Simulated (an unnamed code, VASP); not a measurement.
# PtS2: VASP beside the unnamed code, part 2 of 2

Aim: how closely do two programs agree when they are given the same cell, functional and k mesh? The cell is taken from a series of runs on this material, whose earlier steps may have relaxed, scaled, displaced or heated it; both programs get it as it stands.

VASP 6.6.1 and the unnamed code.

So far: Set-up; the unnamed code: zone-centre phonons, PBE with D3(BJ).

### Step 3. VASP: zone-centre phonons, PBE with D3(BJ)

Level of this step: PBE with D3(BJ); plane waves and PAW (S, Pt) (VASP).

The same cell, functional, mesh and smearing now go to VASP, with its own data sets.

Lines of VASP's logs that name or quote its potential files are left out.

INCAR reads:

```
SYSTEM = PtS2
PREC = Accurate
ENCUT = 500
EDIFF = 1E-08
NELM = 120
ISMEAR = 0
SIGMA = 0.01
LREAL = .FALSE.
ALGO = Normal
GGA = PE
IVDW = 12
NBANDS = 17
LASPH = .TRUE.
LORBIT = 11
LWAVE = .FALSE.
LCHARG = .FALSE.
ISIF = 2
IBRION = 6
NFREE = 2
POTIM = 0.015
NSW = 1
GGA_COMPAT = .FALSE.
KPAR = 2
```

POSCAR reads:

```
PtS2
1.0
    3.5910984962      0.0000000000      0.0000000000
   -1.7955492481      3.1099825252      0.0000000000
    0.0000000000      0.0000000000      4.5706249104
S Pt
2 1
Direct
    0.3333333333      0.6666666667      0.2622667390
    0.6666666667      0.3333333333      0.7377332610
    0.0000000000      0.0000000000      0.0000000000
```

KPOINTS reads:

```
Automatic mesh
0
Gamma
12 12 8
0 0 0
```

PAW data sets: S and Pt (PBE family, release 64).

On the command line:

```console
$ mpirun -np 2 vasp_std
```

Numbers of over 12 decimals in the logs are rounded to 6 here.

What it wrote:

```text
[banner, memory and clock lines left out]
running    2 mpi-ranks, on    1 nodes
 distrk:  each k-point on    1 cores,    2 groups
 distr:  one band on    1 cores,    1 groups

 POSCAR found type information on POSCAR S Pt
 POSCAR found :  2 types and       3 ions
 LDA part: xc-table for (Slater+PW92), standard interpolation
 POSCAR, INCAR and KPOINTS ok, starting setup
 FFT: planning ... GRIDC
 FFT: planning ... GRID_SOFT
 FFT: planning ... GRID
 WAVECAR not read
 entering main loop
       N       E                     dE             d eps       ncg     rms          rms(c)
DAV:   1     0.108455501886E+03    0.10846E+03   -0.10316E+04  4510   0.113E+03
DAV:   2    -0.117560015118E+02   -0.12021E+03   -0.11661E+03  5524   0.227E+02
DAV:   3    -0.165227138416E+02   -0.47667E+01   -0.47363E+01  5629   0.467E+01
DAV:   4    -0.165690682931E+02   -0.46354E-01   -0.46332E-01  5871   0.506E+00
DAV:   5    -0.165697276803E+02   -0.65939E-03   -0.65932E-03  5912   0.587E-01    0.181E+01
DAV:   6    -0.155677716917E+02    0.10020E+01   -0.69823E+00  4536   0.254E+01    0.127E+01
DAV:   7    -0.153078322501E+02    0.25994E+00   -0.13204E+00  4537   0.117E+01    0.590E+00
DAV:   8    -0.152929773453E+02    0.14855E-01   -0.69842E-02  5176   0.190E+00    0.137E+00
DAV:   9    -0.152897452893E+02    0.32321E-02   -0.92973E-03  5590   0.990E-01    0.218E-01
DAV:  10    -0.152898943398E+02   -0.14905E-03   -0.13248E-03  5455   0.242E-01    0.875E-02
DAV:  11    -0.152899398252E+02   -0.45485E-04   -0.45797E-05  5542   0.545E-02    0.449E-02
DAV:  12    -0.152899429092E+02   -0.30841E-05   -0.81980E-06  5481   0.253E-02    0.701E-03
DAV:  13    -0.152899439302E+02   -0.10209E-05   -0.72628E-07  5668   0.667E-03    0.355E-03
DAV:  14    -0.152899440370E+02   -0.10684E-06   -0.19893E-07  5422   0.307E-03    0.950E-04
DAV:  15    -0.152899439940E+02    0.42997E-07   -0.13243E-08  4720   0.846E-04    0.419E-04
DAV:  16    -0.152899439704E+02    0.23654E-07   -0.31989E-09  2613   0.337E-04    0.115E-04
DAV:  17    -0.152899439700E+02    0.33879E-09   -0.27195E-10  2431   0.126E-04
   1 F= -.16667267E+02 E0= -.16667258E+02  d E =-.184154E-04
[... from here on, the cycles between the ionic steps are left out ...]
   2 F= -.16666250E+02 E0= -.16666244E+02  d E =-.120063E-04
   3 F= -.16666250E+02 E0= -.16666244E+02  d E =-.120108E-04
   4 F= -.16665405E+02 E0= -.16665396E+02  d E =-.184097E-04
   5 F= -.16666628E+02 E0= -.16666619E+02  d E =-.184275E-04
   6 F= -.16665433E+02 E0= -.16665424E+02  d E =-.183599E-04
   7 F= -.16665433E+02 E0= -.16665424E+02  d E =-.183599E-04
   8 F= -.16665215E+02 E0= -.16665206E+02  d E =-.184175E-04
 Finite differences progress:
  Degree of freedom:   4/  4
  Displacement:        1/  2
  Total:               7/  8
 bond charge predicted
       N       E                     dE             d eps       ncg     rms          rms(c)
DAV:   1    -0.152821965483E+02    0.56972E-02   -0.48180E+00  4472   0.115E+01    0.552E-01
DAV:   2    -0.152886876048E+02   -0.64911E-02   -0.67112E-02  5432   0.185E+00    0.241E-01
DAV:   3    -0.152880648148E+02    0.62279E-03   -0.17799E-03  5627   0.279E-01    0.142E-01
DAV:   4    -0.152878870050E+02    0.17781E-03   -0.96437E-04  5228   0.169E-01    0.429E-02
DAV:   5    -0.152878965206E+02   -0.95156E-05   -0.40410E-05  5504   0.430E-02    0.163E-02
DAV:   6    -0.152878937154E+02    0.28052E-05   -0.11830E-05  5210   0.226E-02    0.692E-03
DAV:   7    -0.152878937989E+02   -0.83512E-07   -0.29267E-06  5701   0.108E-02    0.362E-03
DAV:   8    -0.152878937569E+02    0.41970E-07   -0.47630E-07  4881   0.408E-03    0.620E-04
DAV:   9    -0.152878937620E+02   -0.50836E-08   -0.11747E-08  4243   0.820E-04
   9 F= -.16665215E+02 E0= -.16665206E+02  d E =-.184175E-04
 Finite differences progress:
  Degree of freedom:   4/  4
  Displacement:        2/  2
  Total:               8/  8
```

Hardware: 2 MPI ranks of Intel Xeon Platinum 8488C (Sapphire Rapids), shared host.

From OUTCAR (step 3):

```text
ion  position               nearest neighbor table
   1  0.333  0.667  0.262-   3 2.39   3 2.39   3 2.39
   2  0.667  0.333  0.738-   3 2.39   3 2.39   3 2.39
   3  0.000  0.000  0.000-   1 2.39   2 2.39   1 2.39   2 2.39   2 2.39   1 2.39

  LATTYP: Found a hexagonal cell.
 ALAT       =     3.5910984962
 C/A-ratio  =     1.2727651205

 Subroutine GETGRP returns: Found 12 space group operations
 (whereof 12 operations were pure point group operations)

The static configuration has the point symmetry D_3d.

 Found    131 irreducible k-points:

   k-points           NKPTS =    131   k-points in BZ     NKDIM =    131   number of bands    NBANDS=     17

   dimension x,y,z NGX =    28 NGY =   28 NGZ =   36
   dimension x,y,z NGXF=    56 NGYF=   56 NGZF=   72

   ENCUT  =  500.0 eV  36.75 Ry    6.06 a.u.   6.55  6.55  8.33*2*pi/ulx,y,z

   NELECT =      22.0000    total number of electrons

 k-points in reciprocal lattice and weights: Automatic mesh
   0.00000000  0.00000000  0.00000000       0.001
   0.08333333  0.00000000  0.00000000       0.005
   0.16666667  0.00000000  0.00000000       0.005
   0.25000000 -0.00000000  0.00000000       0.005
   0.33333333  0.00000000  0.00000000       0.005
   0.41666667  0.00000000  0.00000000       0.005
   0.50000000 -0.00000000  0.00000000       0.003
   0.08333333  0.08333333  0.00000000       0.005
   0.16666667  0.08333333  0.00000000       0.010
[...]
0.33333333  0.25000000  0.50000000       0.010
   0.33333333  0.33333333  0.50000000       0.002

 Edisp (eV)   -1.37732

 average (electrostatic) potential at core
       1 -84.5492       2 -84.5878       3 -67.3711

 E-fermi :   8.2300

 k-point     1 :       0.0000    0.0000    0.0000
  band No.  band energies     occupation
    ...
      6       3.9409      2.00000
      7       3.9409      2.00000
      8       5.7047      2.00000
      9       6.5602      2.00000
     10       6.5602      2.00000
     11       8.3217      0.00000
     12       9.2254      0.00000
     13       9.2254      0.00000
     14      11.6456      0.00000
     15      13.1963      0.00000
    ...

 k-point     2 :       0.0833    0.0000    0.0000
  band No.  band energies     occupation
    ...
      7       3.8717      2.00000
      8       5.4575      2.00000
      9       6.4373      2.00000
     10       6.5074      2.00000
     11       7.9576      2.00000
     12       9.2736      0.00000
     13       9.3559      0.00000
     14      12.1393      0.00000
     15      13.5396      0.00000
     16      15.3215      0.00000
    ...

 k-point     3 :       0.1667    0.0000    0.0000
  band No.  band energies     occupation
    ...
      7       3.7150      2.00000
      8       4.9116      2.00000
      9       6.2193      2.00000
     10       6.3031      2.00000
     11       7.3010      2.00000
     12       9.4580      0.00000
     13       9.5430      0.00000
     14      13.0424      0.00000
     15      14.1235      0.00000
     16      15.3423      0.00000
    ...

 Edisp (eV)   -1.37732

  Total      -0.16561    -0.16561     0.13787     0.00000    -0.00000    -0.00000
  in kB      -5.19803    -5.19803     4.32737     0.00000    -0.00000    -0.00000
  external pressure =       -2.02 kB  Pullay stress =        0.00 kB

  energy-cutoff  :      500.00
  volume of cell :       51.05
      direct lattice vectors                 reciprocal lattice vectors
     3.591098496  0.000000000  0.000000000     0.278466325  0.160772608  0.000000000
    -1.795549248  3.109982525  0.000000000     0.000000000  0.321545215  0.000000000
     0.000000000  0.000000000  4.570624910     0.000000000  0.000000000  0.218788463

 POSITION                                       TOTAL-FORCE (eV/Angst)
 -----------------------------------------------------------------------------------
     -0.00000      2.07332      1.19872        -0.000000      0.000000     -0.175807
      1.79555      1.03666      3.37190         0.000000     -0.000000     -0.097733
      0.00000      0.00000     -0.01500        -0.000000      0.000000      0.273540
 -----------------------------------------------------------------------------------
    total drift:                                0.000000     -0.000000     -0.000095

  FREE ENERGIE OF THE ION-ELECTRON SYSTEM (eV)
  ---------------------------------------------------
  free  energy   TOTEN  =       -16.6652153747 eV

  energy  without entropy=      -16.6651969571  energy(sigma->0) =      -16.66520617

 Eigenvectors and eigenvalues of the dynamical matrix
 ----------------------------------------------------

   1 f  =    9.997765 THz    62.817812 2PiTHz  333.489555 cm-1    41.347417 meV
             X         Y         Z           dx          dy          dz
     -0.000000  2.073322  1.198723     0.000000    0.000000   -0.707107
      1.795549  1.036661  3.371902     0.000000   -0.000000    0.707107
      0.000000  0.000000  0.000000    -0.000000   -0.000000    0.000000

   2 f  =    9.610178 THz    60.382530 2PiTHz  320.561036 cm-1    39.744485 meV
             X         Y         Z           dx          dy          dz
     -0.000000  2.073322  1.198723     0.000000   -0.000000    0.613433
      1.795549  1.036661  3.371902     0.000000   -0.000000    0.613433
      0.000000  0.000000  0.000000     0.000000    0.000000   -0.497392

   3 f  =    9.078457 THz    57.041628 2PiTHz  302.824729 cm-1    37.545464 meV
             X         Y         Z           dx          dy          dz
     -0.000000  2.073322  1.198723    -0.613401    0.000000   -0.000000
      1.795549  1.036661  3.371902    -0.613401   -0.000000    0.000000
      0.000000  0.000000  0.000000     0.497471   -0.000000    0.000000

   4 f  =    9.078457 THz    57.041628 2PiTHz  302.824729 cm-1    37.545464 meV
             X         Y         Z           dx          dy          dz
     -0.000000  2.073322  1.198723    -0.000000   -0.613401   -0.000000
      1.795549  1.036661  3.371902    -0.000000   -0.613401    0.000000
      0.000000  0.000000  0.000000    -0.000000    0.497471    0.000000

   5 f  =    8.712252 THz    54.740691 2PiTHz  290.609433 cm-1    36.030961 meV
             X         Y         Z           dx          dy          dz
     -0.000000  2.073322  1.198723     0.707107   -0.000000   -0.000000
      1.795549  1.036661  3.371902    -0.707107    0.000000    0.000000
      0.000000  0.000000  0.000000    -0.000000    0.000000    0.000000

   6 f  =    8.712252 THz    54.740691 2PiTHz  290.609433 cm-1    36.030961 meV
             X         Y         Z           dx          dy          dz
     -0.000000  2.073322  1.198723     0.000000    0.707107    0.000000
      1.795549  1.036661  3.371902    -0.000000   -0.707107   -0.000000
      0.000000  0.000000  0.000000    -0.000000    0.000000    0.000000

   7 f/i=    0.000141 THz     0.000885 2PiTHz    0.004700 cm-1     0.000583 meV
             X         Y         Z           dx          dy          dz
     -0.000000  2.073322  1.198723     0.000000    0.000000   -0.351709
      1.795549  1.036661  3.371902     0.000000    0.000000   -0.351709
      0.000000  0.000000  0.000000    -0.000000    0.000000   -0.867526

   8 f/i=    0.000699 THz     0.004393 2PiTHz    0.023321 cm-1     0.002891 meV
             X         Y         Z           dx          dy          dz
     -0.000000  2.073322  1.198723     0.350208   -0.033061    0.000000
      1.795549  1.036661  3.371902     0.350208   -0.033061   -0.000000
      0.000000  0.000000  0.000000     0.863641   -0.081530    0.000000

   9 f/i=    0.000699 THz     0.004393 2PiTHz    0.023321 cm-1     0.002891 meV
             X         Y         Z           dx          dy          dz
     -0.000000  2.073322  1.198723     0.033061    0.350208    0.000000
      1.795549  1.036661  3.371902     0.033061    0.350208   -0.000000
      0.000000  0.000000  0.000000     0.081530    0.863641    0.000000

 ELASTIC MODULI CONTR FROM IONIC RELAXATION (kBar)
 Direction    XX          YY          ZZ          XY          YZ          ZX
 --------------------------------------------------------------------------------
 XX        -656.0672   -414.9959   -643.1478     -0.0000    257.3363      0.0000
 YY        -414.9959   -656.0672   -643.1478      0.0000   -257.3363     -0.0000
 ZZ        -643.1478   -643.1478   -772.3898      0.0000     -0.0000     -0.0000
 XY          -0.0000      0.0000      0.0000   -120.5357      0.0000    257.3371
 YZ         257.3363   -257.3363     -0.0000      0.0000   -549.3974     -0.0000
 ZX           0.0000     -0.0000     -0.0000    257.3371     -0.0000   -549.4004
 --------------------------------------------------------------------------------

 total charge
# of ion       s       p       d       tot
------------------------------------------
    1        1.368   2.259   0.000   3.626
    2        1.368   2.259   0.000   3.626
    3        0.694   0.770   7.985   9.449
--------------------------------------------------
tot          3.430   5.287   7.985  16.702

[... 3 further parts left out ...]
```

CONTCAR:

```
PtS2
   1.00000000000000
     3.5910984961999999    0.0000000000000000    0.0000000000000000
    -1.7955492480999999    3.1099825252000000    0.0000000000000000
     0.0000000000000000    0.0000000000000000    4.5706249104000003
  S               Pt
     2     1
Direct
     0.3333333332999970    0.6666666667000030    0.2622667389999975
     0.6666666667000030    0.3333333332999970    0.7377332610000025
     0.0000000000000000    0.0000000000000000   -0.0032818269479670
```

The last energy, forces, stress and levels in OUTCAR belong to the last displaced cell, not to the cell of POSCAR.

Levels, forces or a CONTCAR printed for this step are those of its last displaced cell, not of the structure at rest.

### Step 4. Side by side

Known differences besides the potentials themselves: the data sets hold 30 valence electrons in the unnamed code (on its PAW soft_1 files) and 22 in VASP; the cutoff is 420 eV in the unnamed code and 500 eV in VASP; the unnamed code takes the dispersion share of the force constants at frozen C6 weights, VASP differentiates the full forces; VASP uses finite displacements, the unnamed code perturbation theory. Total energies have different zeros and are not compared.

Compared:

```
                  quantity  unnamed  VASP  difference
optical mode 1 to 2 (cm⁻¹)   289.8  290.6     -0.28 %
optical mode 3 to 4 (cm⁻¹)   303.4  302.8     +0.20 %
     optical mode 5 (cm⁻¹)   320.5  320.6     -0.03 %
     optical mode 6 (cm⁻¹)   334.4  333.5     +0.26 %
```

Modes are paired by rising frequency, not by their patterns, so a pair may set unlike modes beside each other; they are those without the splitting of longitudinal modes.

### Step 5. Outcome

| Quantity | Value |
| --- | --- |
| r.m.s. difference of the optical zone-centre modes, each program's sorted by frequency (zone-centre phonons, PBE with D3(BJ)) | 0.68 cm⁻¹ |

In words: The r.m.s. difference of the optical zone-centre modes, each program's sorted by frequency is 0.68 cm⁻¹ (zone-centre phonons, PBE with D3(BJ)). The data sets hold unlike numbers of valence electrons (30 in the unnamed code and 22 in VASP), so part of the differences may come from the potentials. Such differences can come from data sets, numerical settings and the points named under the comparisons, not from the functional's error against experiment.

[Lines on the potential files, build, host, timing and source positions are cut from VASP's logs without a mark.]

[Logs are printed without paths, hosts, clocks, repeated set-up lines and the standing remarks that a program may print on its own settings, such as how far it seeks lower states.]

[Hosts, paths, dates, database ids (printed as entryN), source tags and the programs' standing remarks are cut or masked in the printed files.]

[VASP runs that did not converge can be left out without a line of their own.]
